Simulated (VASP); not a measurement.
# CdSe (Cadmoselite): structure and properties in VASP, part 2 of 2

How well does r2SCAN + rVV10 reproduce what experiment finds for CdSe (Cadmoselite)? The cell is relaxed first, and properties follow on it. The start is a cell from a database of measured crystal structures.

VASP 6.6.1, plane waves and PAW; the level of theory is named at each step.

So far, gap on the k-mesh (eV): step 3 (full relaxation (r2SCAN + rVV10)) 1.07; step 4 (second relaxation) 1.07; step 7 (total and projected DOS (r2SCAN + rVV10)) 1.08. The relaxed cell has a = 4.316, c = 7.045 Å (conventional setting).

The database entry behind the starting cell differs from later determinations by our own check (inner coordinate of an old entry), so it need not match the best structure at ambient conditions.

## (9) Independent-particle dielectric function (r2SCAN + rVV10)

LOPTICS sums transitions from filled to empty bands. The mesh is finer than in the run before. NBANDS is raised for it.

File INCAR:

```
SYSTEM = CdSe
PREC = Accurate
ENCUT = 400
EDIFF = 1E-06
NELM = 100
ISMEAR = 0
SIGMA = 0.05
LREAL = .FALSE.
ALGO = Normal
METAGGA = R2SCAN
LUSE_VDW = .TRUE.
IVDW_NL = 2
BPARAM = 11.95
CPARAM = 0.0093
LASPH = .TRUE.
NBANDS = 50
LORBIT = 11
LWAVE = .FALSE.
LCHARG = .FALSE.
KPAR = 4
LOPTICS = .TRUE.
NEDOS = 1500
CSHIFT = 0.1
```

File POSCAR:

```
CdSe
1.0
    4.3156289234      0.0000000000      0.0000000000
   -2.1578144617      3.7374442810      0.0000000000
    0.0000000000      0.0000000000      7.0446329691
Cd Se
2 2
Direct
    0.3333333333      0.6666666667      0.0046907969
    0.6666666667      0.3333333333      0.5046907969
    0.3333333333      0.6666666667      0.3803092031
    0.6666666667      0.3333333333      0.8803092031
```

File KPOINTS:

```
Automatic mesh
0
Gamma
9 9 5
0 0 0
```

PAW data sets: Cd and Se (PBE family, release 64).

The run is started by

```
$ mpirun -np 4 vasp_std
```

Elapsed: 3 min, on 4 MPI ranks of AMD EPYC 7R43, shared host; peak memory 1.5 GiB; 12 min of CPU time.

These are independent-particle spectra without excitons or local fields, and fine structure depends on the mesh and on CSHIFT.

This step gave:

```
SCF cycles                     : 14
bands                          : 50
irreducible k-points           : 36
Fermi energy                   : 0.7598 eV
pressure                       : -0.01745 GPa
gap on the k-mesh              : 1.075 eV
least direct gap on the k-mesh : 1.075 eV
```

The imaginary dielectric function has structure finer than the step of the table below, so its rows give means over 0.5 eV, whole bins alone (the curve runs from 0 to 25.0 eV). Peaks (eV: height): xx 1.94: 2.98, 3.38: 5.14, 4.07: 8.25, 5.07: 9.05, 5.44: 7.62, 6.63: 8.42, 7.82: 7.03; zz 2.00: 3.82, 3.31: 3.91, 4.07: 8.58, 4.50: 11.4, 4.94: 10.2, 6.75: 8.56, 7.88: 7.56.

Table of imaginary dielectric function by photon energy; means over each step:

```tsv
photon energy (eV)	xx	zz
0.5	0.117	0.103
1.0	1.28	1.24
1.5	0.564	0.618
2.0	1.75	2.17
2.5	1.87	1.45
3.0	2.17	2.36
3.5	3.62	3.11
4.0	6.28	5.62
4.5	5.95	9.23
5.0	7.73	7.89
5.5	6.07	5.18
6.0	6.53	5.76
6.5	7.98	7.59
7.0	6.31	6.81
7.5	6.15	5.55
8.0	5.75	6.14
8.5	3.33	3.03
9.0	2.75	2.74
9.5	2.23	2.22
10.0	1.78	1.95
10.5	1.42	1.55
11.0	1.40	1.22
11.5	1.32	1.21
12.0	1.09	1.10
12.5	0.818	0.851
13.0	0.751	0.823
13.5	0.810	0.796
14.0	0.721	0.715
14.5	0.857	0.917
15.0	0.721	0.799
15.5	0.656	0.619
16.0	0.668	0.662
16.5	0.590	0.573
17.0	0.492	0.456
17.5	0.479	0.457
18.0	0.530	0.460
18.5	0.459	0.398
19.0	0.356	0.357
19.5	0.395	0.401
20.0	0.430	0.409
20.5	0.398	0.428
21.0	0.386	0.422
21.5	0.400	0.427
22.0	0.373	0.409
22.5	0.344	0.354
23.0	0.312	0.300
23.5	0.274	0.265
24.0	0.279	0.279
24.5	0.289	0.280
```

Table of real dielectric function by photon energy:

```tsv
photon energy (eV)	xx	zz
0	6.74	6.79
1	7.83	8.05
2	5.78	6.33
3	7.69	7.42
4	9.29	11.4
5	4.58	0.972
6	4.55	3.57
7	0.669	-0.750
8	-2.80	-2.95
9	-1.89	-1.70
10	-1.15	-1.18
11	-0.568	-0.554
12	-0.590	-0.528
13	-0.0905	-0.112
14	0.0383	0.208
15	-0.0284	-0.0885
16	0.177	0.186
17	0.170	0.183
18	0.294	0.264
19	0.334	0.380
20	0.410	0.497
21	0.434	0.423
22	0.422	0.407
23	0.422	0.407
24	0.513	0.515
```

The mean of ε2 over directions passes 5 % of its top at 0.88 eV, against a least direct gap of 1.08 eV on this mesh; what lies under the gap is the tail of the broadening by CSHIFT.

## (10) Band structure (r2SCAN + rVV10 + SOC)

This step: r2SCAN with rVV10, spin-orbit coupling; plane waves and PAW (Cd, Se) (VASP 6.6.1).

Levels along the symmetry lines show where the bands peak and cross; KPOINTS_OPT computes them in the converged potential. Spin-orbit coupling needs spinors and the noncollinear program, where each band holds one electron.

INCAR, as its differences from that of step 9:

```diff
@@ -15,3 +15,7 @@
 LASPH = .TRUE.
-NBANDS = 50
+LNONCOLLINEAR = .TRUE.
+MAGMOM = 0 0 0 0 0 0 0 0 0 0 0 0
+NBANDS = 48
+GGA_COMPAT = .FALSE.
+LSORBIT = .TRUE.
 LORBIT = 11
@@ -20,4 +24 @@
 KPAR = 4
-LOPTICS = .TRUE.
-NEDOS = 1500
-CSHIFT = 0.1
```

POSCAR is that of step 9.

File KPOINTS:

```
Automatic mesh
0
Gamma
5 5 3
0 0 0
```

File KPOINTS_OPT:

```
Line mode
16
Line-mode
Reciprocal
  0.00000000   0.00000000   0.00000000 GAMMA
  0.50000000   0.00000000   0.00000000 M

  0.50000000   0.00000000   0.00000000 M
  0.33333333   0.33333333   0.00000000 K

  0.33333333   0.33333333   0.00000000 K
  0.00000000   0.00000000   0.00000000 GAMMA

  0.00000000   0.00000000   0.00000000 GAMMA
  0.00000000   0.00000000   0.50000000 A

  0.00000000   0.00000000   0.50000000 A
  0.50000000   0.00000000   0.50000000 L

  0.50000000   0.00000000   0.50000000 L
  0.33333333   0.33333333   0.50000000 H

  0.33333333   0.33333333   0.50000000 H
  0.00000000   0.00000000   0.50000000 A

  0.50000000   0.00000000   0.50000000 L
  0.50000000   0.00000000   0.00000000 M

  0.33333333   0.33333333   0.00000000 K
  0.33333333   0.33333333   0.50000000 H
```

The run is started by

```
$ mpirun -np 4 vasp_ncl
```

Elapsed: 23 min, on 4 MPI ranks; peak memory 2.5 GiB; 1.5 h of CPU time.

This step gave:

```
SCF cycles                        : 16
bands                             : 48
irreducible k-points              : 15
free energy (TOTEN)               : -70.7172 eV
Fermi energy                      : 0.9255 eV
pressure                          : -3.50e-4 GPa
least gap on mesh and path        : 0.9566 eV
least direct gap on mesh and path : 0.9566 eV
```

On-site spin-orbit energy by atom:

```tsv
atom	on-site spin-orbit energy (eV)
Cd1	-0.0553
Cd2	-0.0553
Se3	-0.0369
Se4	-0.0369
```

The electronic bands at the labelled points (eV, zero at the valence-band top; v1 is the highest filled band, c1 the lowest empty one):

```tsv
point	v4	v3	v2	v1	c1	c2	c3	c4
Γ	-0.03	-0.03	0.00	0.00	0.96	0.96	2.50	2.50
0.47 of the way	-0.64	-0.63	-0.41	-0.38	2.74	2.75	3.71	3.75
M	-1.47	-1.47	-0.86	-0.86	3.48	3.48	3.56	3.56
0.53 of the way	-1.68	-1.61	-1.42	-1.38	4.25	4.29	4.58	4.61
K	-2.03	-2.00	-1.78	-1.78	4.30	4.30	4.95	5.13
0.53 of the way	-0.81	-0.81	-0.62	-0.59	3.14	3.15	4.25	4.31
Γ	-0.03	-0.03	0.00	0.00	0.96	0.96	2.50	2.50
0.53 of the way	-0.36	-0.36	-0.14	-0.14	2.02	2.02	2.61	2.61
A	-0.40	-0.40	-0.40	-0.40	2.66	2.66	2.66	2.66
0.47 of the way	-0.97	-0.97	-0.96	-0.96	3.63	3.63	3.66	3.66
L	-1.40	-1.40	-1.40	-1.40	3.16	3.16	3.16	3.16
0.47 of the way	-1.34	-1.34	-1.27	-1.27	3.63	3.63	3.68	3.68
H	-1.28	-1.28	-1.22	-1.22	4.03	4.03	4.09	4.09
0.47 of the way	-1.42	-1.42	-1.31	-1.31	3.96	3.96	4.03	4.03
A	-0.40	-0.40	-0.40	-0.40	2.66	2.66	2.66	2.66
jump to L	-1.40	-1.40	-1.40	-1.40	3.16	3.16	3.16	3.16
0.53 of the way	-1.31	-1.31	-1.01	-1.01	3.06	3.06	3.57	3.57
M	-1.47	-1.47	-0.86	-0.86	3.48	3.48	3.56	3.56
jump to K	-2.03	-2.00	-1.78	-1.78	4.30	4.30	4.95	5.13
0.47 of the way	-1.70	-1.67	-1.63	-1.63	4.56	4.66	4.68	4.68
H	-1.28	-1.28	-1.22	-1.22	4.03	4.03	4.09	4.09
```

Of the projections kept (Cd, Se), the largest for each band there; the rest of the weight can lie on other orbitals:

```tsv
point	v4	v3	v2	v1	c1	c2	c3	c4
Γ	Se 0.82	Se 0.82	Se 0.82	Se 0.82	Cd 0.58	Cd 0.58	Cd 0.68	Cd 0.68
M	Se 0.77	Se 0.77	Se 0.80	Se 0.80	Cd 0.59	Cd 0.59	Cd 0.64	Cd 0.64
K	Se 0.76	Se 0.76	Se 0.77	Se 0.77	Cd 0.64	Cd 0.64	Se 0.54	Se 0.56
Γ	Se 0.82	Se 0.82	Se 0.82	Se 0.82	Cd 0.58	Cd 0.58	Cd 0.68	Cd 0.68
A	Se 0.81	Se 0.81	Se 0.81	Se 0.81	Cd 0.53	Cd 0.53	Cd 0.53	Cd 0.53
L	Se 0.79	Se 0.79	Se 0.79	Se 0.79	Cd 0.65	Cd 0.65	Cd 0.65	Cd 0.65
```

The gap moves by -0.12 eV against r2SCAN with rVV10, which ran on another mesh.

On this path the gap is direct, 0.96 eV, with the valence top at Γ and the conduction bottom at Γ.

## (11) Starting orbitals for the hybrid

This step: r2SCAN; plane waves and PAW (Cd, Se) (VASP 6.6.1).

A hybrid converges badly from random orbitals, so a cheap semilocal run writes a WAVECAR on the same mesh first.

File INCAR:

```
SYSTEM = CdSe
PREC = Accurate
ENCUT = 400
EDIFF = 1E-05
NELM = 100
ISMEAR = 0
SIGMA = 0.05
LREAL = .FALSE.
ALGO = Normal
METAGGA = R2SCAN
LASPH = .TRUE.
NBANDS = 24
LORBIT = 11
LWAVE = .TRUE.
LCHARG = .FALSE.
KPAR = 4
```

POSCAR is that of step 10.

File KPOINTS:

```
Automatic mesh
0
Gamma
4 4 2
0 0 0
```

The run is started by

```
$ mpirun -np 4 vasp_std
```

It took 43 s on 4 MPI ranks; peak memory 0.64 GiB; 2.8 min of CPU time.

Numbers from this step:

* SCF cycles: 13
* bands: 24
* irreducible k-points: 8
* free energy (TOTEN): -71.7759 eV
* Fermi energy: 0.8319 eV
* pressure: 0.8191 GPa
* gap on the k-mesh: 1.123 eV
* least direct gap on the k-mesh: 1.123 eV

The run ends at a pressure of 0.82 GPa, with forces up to 0.016 eV/Å.

## (12) Bands along the symmetry lines (HSE06)

This step: HSE06; plane waves and PAW (Cd, Se) (VASP 6.6.1).

HSE06 mixes in a quarter of exact exchange at short range, at far higher cost; in semiconductors this cures much of the gap error, while metals seldom gain.

File INCAR:

```
SYSTEM = CdSe
PREC = Accurate
ENCUT = 400
EDIFF = 1E-06
NELM = 100
ISMEAR = 0
SIGMA = 0.05
LREAL = .FALSE.
ALGO = Normal
LHFCALC = .TRUE.
AEXX = 0.25
GGA = PE
HFSCREEN = 0.2
LASPH = .TRUE.
NBANDS = 24
PRECFOCK = Fast
LORBIT = 11
LWAVE = .FALSE.
LCHARG = .FALSE.
KPAR = 4
```

POSCAR is that of step 11.

KPOINTS is that of step 11.

KPOINTS_OPT, as its differences from that of step 10:

```diff
@@ -1,3 +1,3 @@
 Line mode
-16
+6
 Line-mode
```

The run starts from files that an earlier step left in the folder.

The run is started by

```
$ mpirun -np 4 vasp_std
```

Run time: 20 min. Hardware: 4 MPI ranks; peak memory 1.1 GiB.

The k-mesh is coarse for exact exchange; levels may shift by about 0.1 eV on a finer one.

This step gave:

| Property | Result |
| --- | --- |
| SCF cycles | 8 |
| free energy (TOTEN) | -13.68 eV |
| Fermi energy | 0.5116 eV |
| least gap on mesh and path | 1.617 eV |
| least direct gap on mesh and path | 1.617 eV |

Electronic bands along the path, in eV, zero at the valence-band top; v1 is the highest filled band, c1 the lowest empty one:

```tsv
point	v4	v3	v2	v1	c1	c2	c3	c4
Γ	-0.81	-0.05	0.00	0.00	1.62	3.20	6.92	6.92
0.40 of the way	-1.70	-1.26	-0.36	-0.28	3.17	4.37	6.19	7.15
M	-2.79	-1.95	-1.39	-0.80	4.24	4.28	5.67	7.30
0.60 of the way	-2.90	-2.30	-1.60	-1.47	5.17	5.38	5.60	7.26
K	-3.21	-1.98	-1.98	-1.78	5.08	5.94	5.94	7.97
0.60 of the way	-2.12	-1.41	-0.48	-0.45	3.51	4.77	6.08	6.76
Γ	-0.81	-0.05	0.00	0.00	1.62	3.20	6.92	6.92
0.60 of the way	-0.65	-0.65	-0.18	-0.18	2.83	3.33	6.69	7.05
A	-0.42	-0.42	-0.42	-0.42	3.36	3.36	6.89	6.93
0.40 of the way	-1.29	-1.29	-0.80	-0.80	4.34	4.34	6.00	6.00
L	-1.42	-1.42	-1.42	-1.42	3.89	3.89	5.85	5.85
0.40 of the way	-1.92	-1.92	-1.26	-1.26	4.29	4.29	6.14	6.14
H	-2.57	-2.57	-1.18	-1.18	4.78	4.78	6.74	6.74
0.60 of the way	-1.35	-1.35	-1.01	-1.01	4.62	4.62	5.90	5.90
A	-0.42	-0.42	-0.42	-0.42	3.36	3.36	6.89	6.93
jump to L	-1.42	-1.42	-1.42	-1.42	3.89	3.89	5.85	5.85
0.60 of the way	-2.44	-1.85	-1.24	-0.92	3.85	4.32	6.10	6.50
M	-2.79	-1.95	-1.39	-0.80	4.24	4.28	5.67	7.30
jump to K	-3.21	-1.98	-1.98	-1.78	5.08	5.94	5.94	7.97
0.40 of the way	-3.09	-1.94	-1.69	-1.69	5.41	5.55	5.55	7.64
H	-2.57	-2.57	-1.18	-1.18	4.78	4.78	6.74	6.74
```

Of the projections kept (Cd, Se), the largest for each band there; the rest of the weight can lie on other orbitals:

```tsv
point	v4	v3	v2	v1	c1	c2	c3	c4
Γ	Se 0.81	Se 0.83	Se 0.83	Se 0.83	Cd 0.57	Cd 0.68	Cd 0.75	Cd 0.76
M	Se 0.76	Se 0.81	Se 0.78	Se 0.82	Cd 0.54	Cd 0.70	Se 0.57	Se 0.61
K	Se 0.79	Se 0.78	Se 0.78	Se 0.78	Cd 0.64	Se 0.55	Se 0.55	Se 0.79
Γ	Se 0.81	Se 0.83	Se 0.83	Se 0.83	Cd 0.57	Cd 0.68	Cd 0.75	Cd 0.76
A	Se 0.82	Se 0.82	Se 0.82	Se 0.82	Cd 0.54	Cd 0.54	Se 0.58	Se 0.56
L	Se 0.80	Se 0.80	Se 0.81	Se 0.81	Cd 0.65	Cd 0.65	Cd 0.64	Cd 0.64
```

The gap moves by +0.54 eV against r2SCAN with rVV10, which ran on another mesh.

## (13) Band structure (TB-mBJ)

This step: TB-mBJ; plane waves and PAW (Cd, Se) (VASP 6.6.1).

Levels along the symmetry lines show where the bands peak and cross; KPOINTS_OPT computes them in the converged potential. TB-mBJ is a local potential fitted to gaps: it costs far less than a hybrid but gives no energy.

File INCAR:

```
SYSTEM = CdSe
PREC = Accurate
ENCUT = 400
EDIFF = 1E-06
NELM = 150
ISMEAR = 0
SIGMA = 0.05
LREAL = .FALSE.
ALGO = Normal
METAGGA = MBJ
LASPH = .TRUE.
NBANDS = 32
LORBIT = 11
LWAVE = .FALSE.
LCHARG = .FALSE.
KPAR = 4
```

POSCAR is that of step 12.

File KPOINTS:

```
Automatic mesh
0
Gamma
6 6 3
0 0 0
```

KPOINTS_OPT, as its differences from that of step 12:

```diff
@@ -1,3 +1,3 @@
 Line mode
-6
+16
 Line-mode
```

The run is started by

```
$ mpirun -np 4 vasp_std
```

Run time: 4.2 min. Hardware: 4 MPI ranks; peak memory 0.78 GiB; 17 min of CPU time.

This functional is a potential without an energy, so its energies, forces and stress mean nothing and are not read.

Numbers from this step:

| Item | Value |
| --- | --- |
| SCF cycles | 70 |
| bands | 32 |
| irreducible k-points | 14 |
| Fermi energy | 1.384 eV |
| least gap on mesh and path | 1.996 eV |
| least direct gap on mesh and path | 1.996 eV |

The electronic bands at the labelled points (eV, zero at the valence-band top; v1 is the highest filled band, c1 the lowest empty one):

```tsv
point	v4	v3	v2	v1	c1	c2	c3	c4
Γ	-0.67	-0.04	0.00	0.00	2.00	3.32	6.72	6.72
0.47 of the way	-1.62	-1.14	-0.39	-0.30	3.48	4.41	6.06	6.81
M	-2.32	-1.63	-1.13	-0.66	4.19	4.29	5.60	7.04
0.53 of the way	-2.35	-1.92	-1.27	-1.13	4.87	5.17	5.41	7.09
K	-2.66	-1.63	-1.63	-1.46	5.17	5.55	5.55	7.82
0.53 of the way	-2.00	-1.34	-0.53	-0.48	3.84	4.86	6.02	6.40
Γ	-0.67	-0.04	0.00	0.00	2.00	3.32	6.72	6.72
0.53 of the way	-0.56	-0.56	-0.12	-0.12	2.83	3.42	6.57	6.79
A	-0.34	-0.34	-0.34	-0.34	3.45	3.45	6.74	6.74
0.47 of the way	-1.15	-1.15	-0.74	-0.74	4.36	4.36	5.87	5.87
L	-1.19	-1.19	-1.18	-1.18	3.98	3.98	5.67	5.67
0.47 of the way	-1.67	-1.67	-1.04	-1.04	4.39	4.39	6.04	6.04
H	-2.11	-2.11	-0.99	-0.99	4.70	4.70	6.69	6.69
0.47 of the way	-1.25	-1.25	-1.07	-1.07	4.67	4.67	5.94	5.94
A	-0.34	-0.34	-0.34	-0.34	3.45	3.45	6.74	6.74
jump to L	-1.19	-1.19	-1.18	-1.18	3.98	3.98	5.67	5.67
0.53 of the way	-1.94	-1.52	-0.99	-0.80	3.85	4.34	5.95	6.13
M	-2.32	-1.63	-1.13	-0.66	4.19	4.29	5.60	7.04
jump to K	-2.66	-1.63	-1.63	-1.46	5.17	5.55	5.55	7.82
0.47 of the way	-2.53	-1.64	-1.34	-1.34	5.19	5.19	5.56	7.26
H	-2.11	-2.11	-0.99	-0.99	4.70	4.70	6.69	6.69
```

Of the projections kept (Cd, Se), the largest for each band there; the rest of the weight can lie on other orbitals:

```tsv
point	v4	v3	v2	v1	c1	c2	c3	c4
Γ	Se 0.82	Se 0.83	Se 0.83	Se 0.83	Cd 0.56	Cd 0.66	Cd 0.72	Cd 0.72
M	Se 0.78	Se 0.82	Se 0.80	Se 0.82	Cd 0.54	Cd 0.67	Se 0.56	Se 0.61
K	Se 0.81	Se 0.79	Se 0.79	Se 0.79	Cd 0.61	Se 0.54	Se 0.54	Se 0.67
Γ	Se 0.82	Se 0.83	Se 0.83	Se 0.83	Cd 0.56	Cd 0.66	Cd 0.72	Cd 0.72
A	Se 0.82	Se 0.82	Se 0.82	Se 0.82	Cd 0.54	Cd 0.54	Se 0.58	Se 0.58
L	Se 0.81	Se 0.81	Se 0.82	Se 0.82	Cd 0.63	Cd 0.63	Cd 0.61	Cd 0.61
```

The gap moves by +0.92 eV against r2SCAN with rVV10.

## (14) Outcome

```yaml
relaxed_volume: 28.41 Å³/atom
relaxed_conventional_cell_a_b_c: 4.316, 4.316, 7.045 Å; angles 90.0, 90.0, 120.0°
space_group_after_relaxing_within_0p02_a: P6_3mc (No. 186)
band_gap: 1.07 eV, direct
gap_among_the_points_of_the_dos_mesh_alone_an_upper_bound: 1.08 eV
highest_zone_centre_mode: 190 cm⁻¹
strongest_peak_of_eps_2_mean_over_directions: 5.00 eV
eps_1_at_zero_frequency_no_local_fields_mean: 6.75
band_gap_r2scan_rvv10_soc: 0.957 eV, direct
band_gap_hse06: 1.62 eV, direct
band_gap_tb_mbj: 2.00 eV, direct
```

With r2SCAN + rVV10, CdSe (Cadmoselite) relaxes to 28.41 Å³/atom in space group P6_3mc (held by the symmetry of the run) and has a direct gap of 1.07 eV (1.62 eV with HSE06). Against the listed cell the volume lies +1.1 % (a +0.4 %, c +0.4 %). Vibrations at Γ (r2SCAN + rVV10): The highest mode in this list at Γ, 190.4 cm⁻¹, is mostly motion of Se (85 % of the kinetic energy). Band structure (r2SCAN + rVV10 + SOC): On this path the gap is direct, 0.96 eV, with the valence top at Γ and the conduction bottom at Γ. Bands along the symmetry lines (HSE06): On this path the gap is direct, 1.62 eV, with the valence top at Γ and the conduction bottom at Γ. Band structure (TB-mBJ): On this path the gap is direct, 2.00 eV, with the valence top at Γ and the conduction bottom at Γ. The other levels ran on the cell relaxed with r2SCAN + rVV10, and without spin-orbit coupling unless named. Semilocal functionals usually underestimate gaps. Modes at Γ alone can't show that the crystal is stable at other wave vectors, and the LO-TO splitting is not included. No search among competing phases was made, and a listed structure need not be the one stable at ambient conditions. All values are for a static lattice at zero temperature.

Computed beside measured:

| quantity | measured | r2SCAN with rVV10 |
| --- | --- | --- |
| lattice constant a (Å) | 4.2996 | 4.316 (+0.4 %) |
| lattice constant c (Å) | 7.0113 | 7.045 (+0.5 %) |

Measured values from arxiv:1211.7126 (2012).

How well it matches: The lattice constant a is off by +0.4 %: good agreement. The lattice constant c is off by +0.5 %: good agreement. The grades are ours: good and fair within 0.7 and 1.5 % for the lattice constant a and 0.8 and 2 % for the lattice constant c. Zero-point motion and thermal expansion are not in the computed lattice constants. As a rule both would widen the computed cell, so the excess over experiment is if anything larger than shown.

[Lines on the potential files, build, host, timing and source positions are cut from VASP's logs without a mark.]

[Logs are printed without paths, hosts, clocks, repeated set-up lines and the standing remarks that a program may print on its own settings, such as how far it seeks lower states.]

[Hosts, paths, dates, database ids (printed as entryN), source tags and the programs' standing remarks are cut or masked in the printed files.]

[A measured line is paired with the nearest computed mode of its activity, which favours agreement.]

[In band tables of VASP the shares of atoms and orbitals are scaled to a sum of 1 inside the atoms' spheres.]
